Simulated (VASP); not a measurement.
# MgO (P-6m2) in VASP: single point with PBEsol

Aim: the single point of MgO with PBEsol.

All numbers are computed with VASP 6.6.1; they aren't measurements. Logs are shortened: lines on timing, memory, paths and dates and some standing lists are left out, and cuts for length are marked.

### 1 The structure

The structure is hexagonal, space group P-6m2 (No. 187). Conventional cell: a = 2.909 Å, b = 2.909 Å, c = 2.657 Å, α = 90.00°, β = 90.00°, γ = 120.00°. Mg (site symmetry -6m2) has 6 O at 2.14 Å as nearest neighbours. O (site symmetry -6m2) has 6 Mg at 2.14 Å as nearest neighbours.

Measurements of this composition are mostly on another form, of space group No. 225.

### 2 Single point, PBEsol

File INCAR:

```
SYSTEM = MgO
PREC = Accurate
ENCUT = 520
EDIFF = 1E-6
ISMEAR = 0
SIGMA = 0.01
LREAL = .False.
LASPH = .True.
NELM = 80
ALGO = Normal
ISIF = 2
LWAVE = .False.
LCHARG = .False.
GGA = PS
NBANDS = 11
```

File KPOINTS:

```
regular mesh
0
Gamma
  9 9 8
  0 0 0
```

File POSCAR:

```
MgO
1.0
    2.9085993938     -0.0000002858      0.0000000000
   -1.4542994494      2.5189211074      0.0000000000
    0.0000000000      0.0000000000      2.6567696513
Mg O
1 1
Direct
    0.0000000000      0.0000000000      0.0000000000
    0.3333333333      0.6666666667      0.5000000000
```

Potentials or basis: VASP PAW PBE potentials, release 64 (Mg, O).

Run with:

```sh
$ cat potpaw_PBE.64/Mg/POTCAR potpaw_PBE.64/O/POTCAR > POTCAR
$ mpirun -np 1 vasp_std > vasp.out
```

OUTCAR:

```text
SYSTEM = MgO
   PREC = Accurate
   ENCUT = 520
   EDIFF = 1E-6
   ISMEAR = 0
   LREAL = .False.
   LASPH = .True.
   NELM = 80
   ISIF = 2
   GGA = PS

 ion  position               nearest neighbor table
   1  0.000  0.000  0.000-   2 2.14   2 2.14   2 2.14   2 2.14   2 2.14   2 2.14
   2  0.333  0.667  0.500-   1 2.14   1 2.14   1 2.14   1 2.14   1 2.14   1 2.14

  LATTYP: Found a hexagonal cell.
 ALAT       =     2.9085993938
 C/A-ratio  =     0.9134188974

  Lattice vectors:

 A1 = (   2.9085993938,  -0.0000002858,   0.0000000000)
 A2 = (  -1.4542994494,   2.5189211074,   0.0000000000)
 A3 = (   0.0000000000,   0.0000000000,   2.6567696513)

Analysis of symmetry for initial positions (statically):
=====================================================================
 Subroutine PRICEL returns:
 Original cell was already a primitive cell.

 Routine SETGRP: Setting up the symmetry group for a
 hexagonal supercell.

 Subroutine GETGRP returns: Found 12 space group operations
 (whereof 12 operations were pure point group operations)
 out of a pool of 24 trial point group operations.

The static configuration has the point symmetry D_3h.

Analysis of symmetry for dynamics (positions and initial velocities):
=====================================================================
 Subroutine PRICEL returns:
 Original cell was already a primitive cell.

 Routine SETGRP: Setting up the symmetry group for a
 hexagonal supercell.

 Subroutine GETGRP returns: Found 12 space group operations
 (whereof 12 operations were pure point group operations)
 out of a pool of 24 trial point group operations.

The dynamic configuration has the point symmetry D_3h.

 Subroutine INISYM returns: Found 12 space group operations
 (whereof 12 operations are pure point group operations),
 and found     1 'primitive' translations

----------------------------------------------------------------------------------------

                                     Primitive cell

  volume of cell :      19.4649

  direct lattice vectors                    reciprocal lattice vectors
     2.908599394 -0.000000286  0.000000000     0.343808109  0.198497659  0.000000000
    -1.454299449  2.518921107  0.000000000     0.000000039  0.396995386  0.000000000
     0.000000000  0.000000000  2.656769651     0.000000000  0.000000000  0.376396952

  length of vectors
     2.908599394  2.908599394  2.656769651     0.396995386  0.396995386  0.376396952

  position of ions in fractional coordinates (direct lattice)
     0.000000000  0.000000000  0.000000000
     0.333333333  0.666666667  0.500000000

  ion indices of the primitive-cell ions
   primitive index   ion index
                 1           1
                 2           2

----------------------------------------------------------------------------------------

 KPOINTS: regular mesh

Automatic generation of k-mesh.
 Grid dimensions read from file:
 generate k-points for:    9    9    8

 Generating k-lattice:

  Cartesian coordinates                     Fractional coordinates (reciprocal lattice)
     0.038200901  0.022055295  0.000000000     0.111111111 -0.000000000  0.000000000
     0.000000004  0.044110598  0.000000000     0.000000000  0.111111111  0.000000000
     0.000000000  0.000000000  0.047049619     0.000000000  0.000000000  0.125000000

  Length of vectors
     0.044110598  0.044110598  0.047049619

  Shift w.r.t. Gamma in fractional coordinates (k-lattice)
     0.000000000  0.000000000  0.000000000

 Subroutine IBZKPT returns following result:
 ===========================================

 Found     60 irreducible k-points:

 Following reciprocal coordinates:
            Coordinates               Weight
  0.000000  0.000000  0.000000      1.000000
  0.111111  0.000000  0.000000      6.000000
  0.222222  0.000000  0.000000      6.000000
  0.333333  0.000000  0.000000      6.000000
  0.444444  0.000000  0.000000      6.000000
  0.111111  0.111111  0.000000      6.000000
[... 16 lines left out ...]
  0.333333  0.222222  0.125000     24.000000
  0.333333  0.333333  0.125000      4.000000
 [... further k-points ...]
   k-points           NKPTS =     60   k-points in BZ     NKDIM =     60   number of bands    NBANDS=     11
   number of dos      NEDOS =    301   number of ions     NIONS =      2
   total plane-waves  NPLWV =  11520
   dimension x,y,z NGX =    24 NGY =   24 NGZ =   20
   dimension x,y,z NGXF=    48 NGYF=   48 NGZF=   40
   ions per type =               1   1
   NGX,Y,Z   is equivalent  to a cutoff of  13.72, 13.72, 12.51 a.u.
   NGXF,Y,Z  is equivalent  to a cutoff of  27.44, 27.44, 25.03 a.u.
 SYSTEM =  MgO
   PREC   = accura    normal or accurate (medium, high low for compatibility)
   ISTART =      0    job   : 0-new  1-cont  2-samecut
   ICHARG =      2    charge: 1-file 2-atom 10-const
   ISPIN  =      1    spin polarized calculation?
   LNONCOLLINEAR =      F non collinear calculations
   LSORBIT =      F    spin-orbit coupling
   LASPH  =      T    aspherical Exc in radial PAW
   ENCUT  =  520.0 eV  38.22 Ry    6.18 a.u.   5.41  5.41  4.94*2*pi/ulx,y,z
   NELM   =     80;   NELMIN=  2; NELMDL= -5     # of ELM steps
   EDIFF  = 0.1E-05   stopping-criterion for ELM
   LREAL  =      F    real-space projection
   EDIFFG = 0.1E-04   stopping-criterion for IOM
   NSW    =      0    number of steps for IOM
   IBRION =     -1    ionic relax: 0-MD 1-quasi-New 2-CG
   NFREE  =      0    steps in history (QN), initial steepest desc. (CG)
   ISIF   =      2    stress and relaxation
   ISYM   =      2    0-nonsym 1-usesym 2-fastsym
   POTIM  = 0.5000    time-step for ionic-motion
   TEBEG  =    0.0;   TEEND  =   0.0 temperature during run
   PSTRESS=    0.0 pullay stress
   NELECT =       8.0000    total number of electrons
   NUPDOWN=      -1.0000    fix difference up-down
   EMIN   =  10.00;   EMAX   =-10.00  energy-range for DOS
   EFERMI =   0.00;   METHOD = LEGACY
   ISMEAR =     0;   SIGMA  =   0.01  broadening in eV -4-tet -1-fermi 0-gaus
   EFERMI_NEDOS =   21; number of points for ismear=-14 and -15
   IALGO  =     38    algorithm
   IMIX   =      4    mixing-type and parameters
     AMIX     =   0.40;   BMIX     =  1.00
     AMIX_MAG =   1.60;   BMIX_MAG =  1.00
  volume/ion in A,a.u.               =       9.73        65.68
  Fermi-wavevector in a.u.,A,eV,Ry     =   1.217178  2.300133 20.157330  1.481522
  Thomas-Fermi vector in A             =   2.352507
   LORBIT       =      0    0 simple, 1 ext, 2 COOP (PROOUT), +10 PAW based schemes
   GGA     = PS    functional components
   LHFCALC =     F    Hartree Fock is set to
   AEXX    =    0.0000 exact exchange contribution
   IVDW    =     0    specifies the selected vdW correction
   LEPSILON=     F    determine dielectric tensor
   LRPA    =     F    only Hartree local field effects (RPA)
 non-spin polarized calculation
 Gauss-broadening in eV      SIGMA  =   0.01
  energy-cutoff  :      520.00
  volume of cell :       19.46
 maximum number of plane-waves:       549
 NGX is ok and might be reduce to    24
   NGX = 11   NGY = 11   NGZ =  9

 number of electron       7.9999994 magnetization

 Free energy of the ion-electron system (eV)
  ---------------------------------------------------
  ext. energy  EPLUGINS =         0.00000000
  ---------------------------------------------------
  free energy    TOTEN  =       -11.82434931 eV

  energy without entropy =      -11.82434931  energy(sigma->0) =      -11.82434931

 E-fermi :   3.4947     XC(G=0): -11.0895

 val. band max:        3.3938655823   @ k =   0.3333   0.3333   0.0000
 cond. band min:       6.5372734426   @ k =   0.0000   0.0000   0.0000
 fundamental gap:      3.1434078603
 Fermi energy:         3.4947321120

 k-point     1 :       0.0000    0.0000    0.0000
  band No.  band energies     occupation
      1     -14.1213      2.00000
      2       2.7832      2.00000
      3       2.7832      2.00000
      4       2.9786      2.00000
      5       6.5373      0.00000
      6      15.1819      0.00000
      7      19.1122      0.00000
      8      19.1122      0.00000
      9      23.3884      0.00000
     10      24.5856      0.00000
     11      26.2127      0.00000

 k-point     2 :       0.1111    0.0000    0.0000
  band No.  band energies     occupation
      1     -14.0061      2.00000
      2       1.9695      2.00000
      3       2.6884      2.00000
      4       3.0189      2.00000
      5       7.2917      0.00000
      6      15.2238      0.00000
      7      17.9422      0.00000
      8      19.4461      0.00000
      9      24.3577      0.00000
     10      24.7194      0.00000
     11      26.4176      0.00000

 k-point     3 :       0.2222    0.0000    0.0000
  band No.  band energies     occupation
      1     -13.6982      2.00000
      2       0.5031      2.00000
      3       2.4591      2.00000
      4       3.1236      2.00000
      5       8.5896      0.00000
      6      14.7028      0.00000
      7      17.2267      0.00000
      8      20.2496      0.00000
      9      23.7404      0.00000
     10      24.5535      0.00000
     11      27.1753      0.00000
[... 267 lines left out ...]
 k-point    23 :       0.3333    0.2222    0.1250
  band No.  band energies     occupation
      1     -12.8226      2.00000
      2      -0.8926      2.00000
      3       0.7331      2.00000
      4       2.7029      2.00000
      5      11.3194      0.00000
      6      14.4468      0.00000
      7      16.6597      0.00000
      8      20.3170      0.00000
      9      21.4626      0.00000
     10      24.9241      0.00000
     11      28.0943      0.00000

 k-point    24 :       0.3333    0.3333    0.1250
  band No.  band energies     occupation
      1     -12.7523      2.00000
      2      -0.2881      2.00000
      3      -0.2545      2.00000
      4       2.7429      2.00000
      5      11.6712      0.00000
      6      15.0072      0.00000
      7      15.9363      0.00000
      8      20.7576      0.00000
      9      21.1418      0.00000
     10      24.9939      0.00000
     11      27.7606      0.00000

 [... further k-points ...]

------------------------ aborting loop because EDIFF is reached ----------------------------------------

  FORCE on cell =-STRESS in cart. coord.  units (eV):
  Direction    XX          YY          ZZ          XY          YZ          ZX
  --------------------------------------------------------------------------------------
  -------------------------------------------------------------------------------------
  Total       -0.0463743     -0.0463743     -0.0533500      0.0000000     -0.0000000      0.0000000
  in kB       -3.8171152     -3.8171152     -4.3912949      0.0000000     -0.0000000      0.0000000
  external PRESSURE =      -4.0085085 kB  Pullay stress =       0.0000000 kB

 VOLUME and BASIS-vectors are now :
 -----------------------------------------------------------------------------
  energy-cutoff  :      520.00
  volume of cell :       19.46
      direct lattice vectors                 reciprocal lattice vectors
     2.908599394 -0.000000286  0.000000000     0.343808109  0.198497659  0.000000000
    -1.454299449  2.518921107  0.000000000     0.000000039  0.396995386  0.000000000
     0.000000000  0.000000000  2.656769651     0.000000000  0.000000000  0.376396952

 POSITION                                       TOTAL-FORCE (eV/Angst)
 -----------------------------------------------------------------------------------
      0.00000      0.00000      0.00000        -0.000000      0.000000      0.000000
      0.00000      1.67928      1.32838         0.000000     -0.000000      0.000000
 -----------------------------------------------------------------------------------
    total drift:                                0.000000     -0.000000     -0.000000

  FREE ENERGIE OF THE ION-ELECTRON SYSTEM (eV)
  ---------------------------------------------------
  free  energy   TOTEN  =       -11.8243493142 eV

  energy  without entropy=      -11.8243493142  energy(sigma->0) =      -11.82434931
```

Run time: 8.7 s. Hardware: 1 thread of Intel Xeon Platinum 8259CL at 2.50GHz (Skylake/Cascade Lake), shared host; peak memory 0.14 GiB.

What came out:

```yaml
Free_energy: -11.8243 eV
Pressure: -0.4 GPa
Band_gap_on_the_k_mesh: 3.14 eV, indirect (least direct gap 3.56 eV)
```

Levels at points of the mesh, in eV from the valence-band top:
```
           k point  band 1  band 2  band 3  band 4  band 5  band 6  band 7  band 8  band 9
(0.00, 0.00, 0.00)  -17.52   -0.61   -0.61   -0.42    3.14   11.79   15.72   15.72   19.99
(0.00, 0.00, 0.50)  -16.36   -5.54   -0.08   -0.08    8.43    9.16   17.65   17.65   18.60
```

Caveat: the PAW data sets were made with another functional, which shifts forces and pressure a little; an odd mesh through Γ misses points on the zone boundary, where band edges often lie.
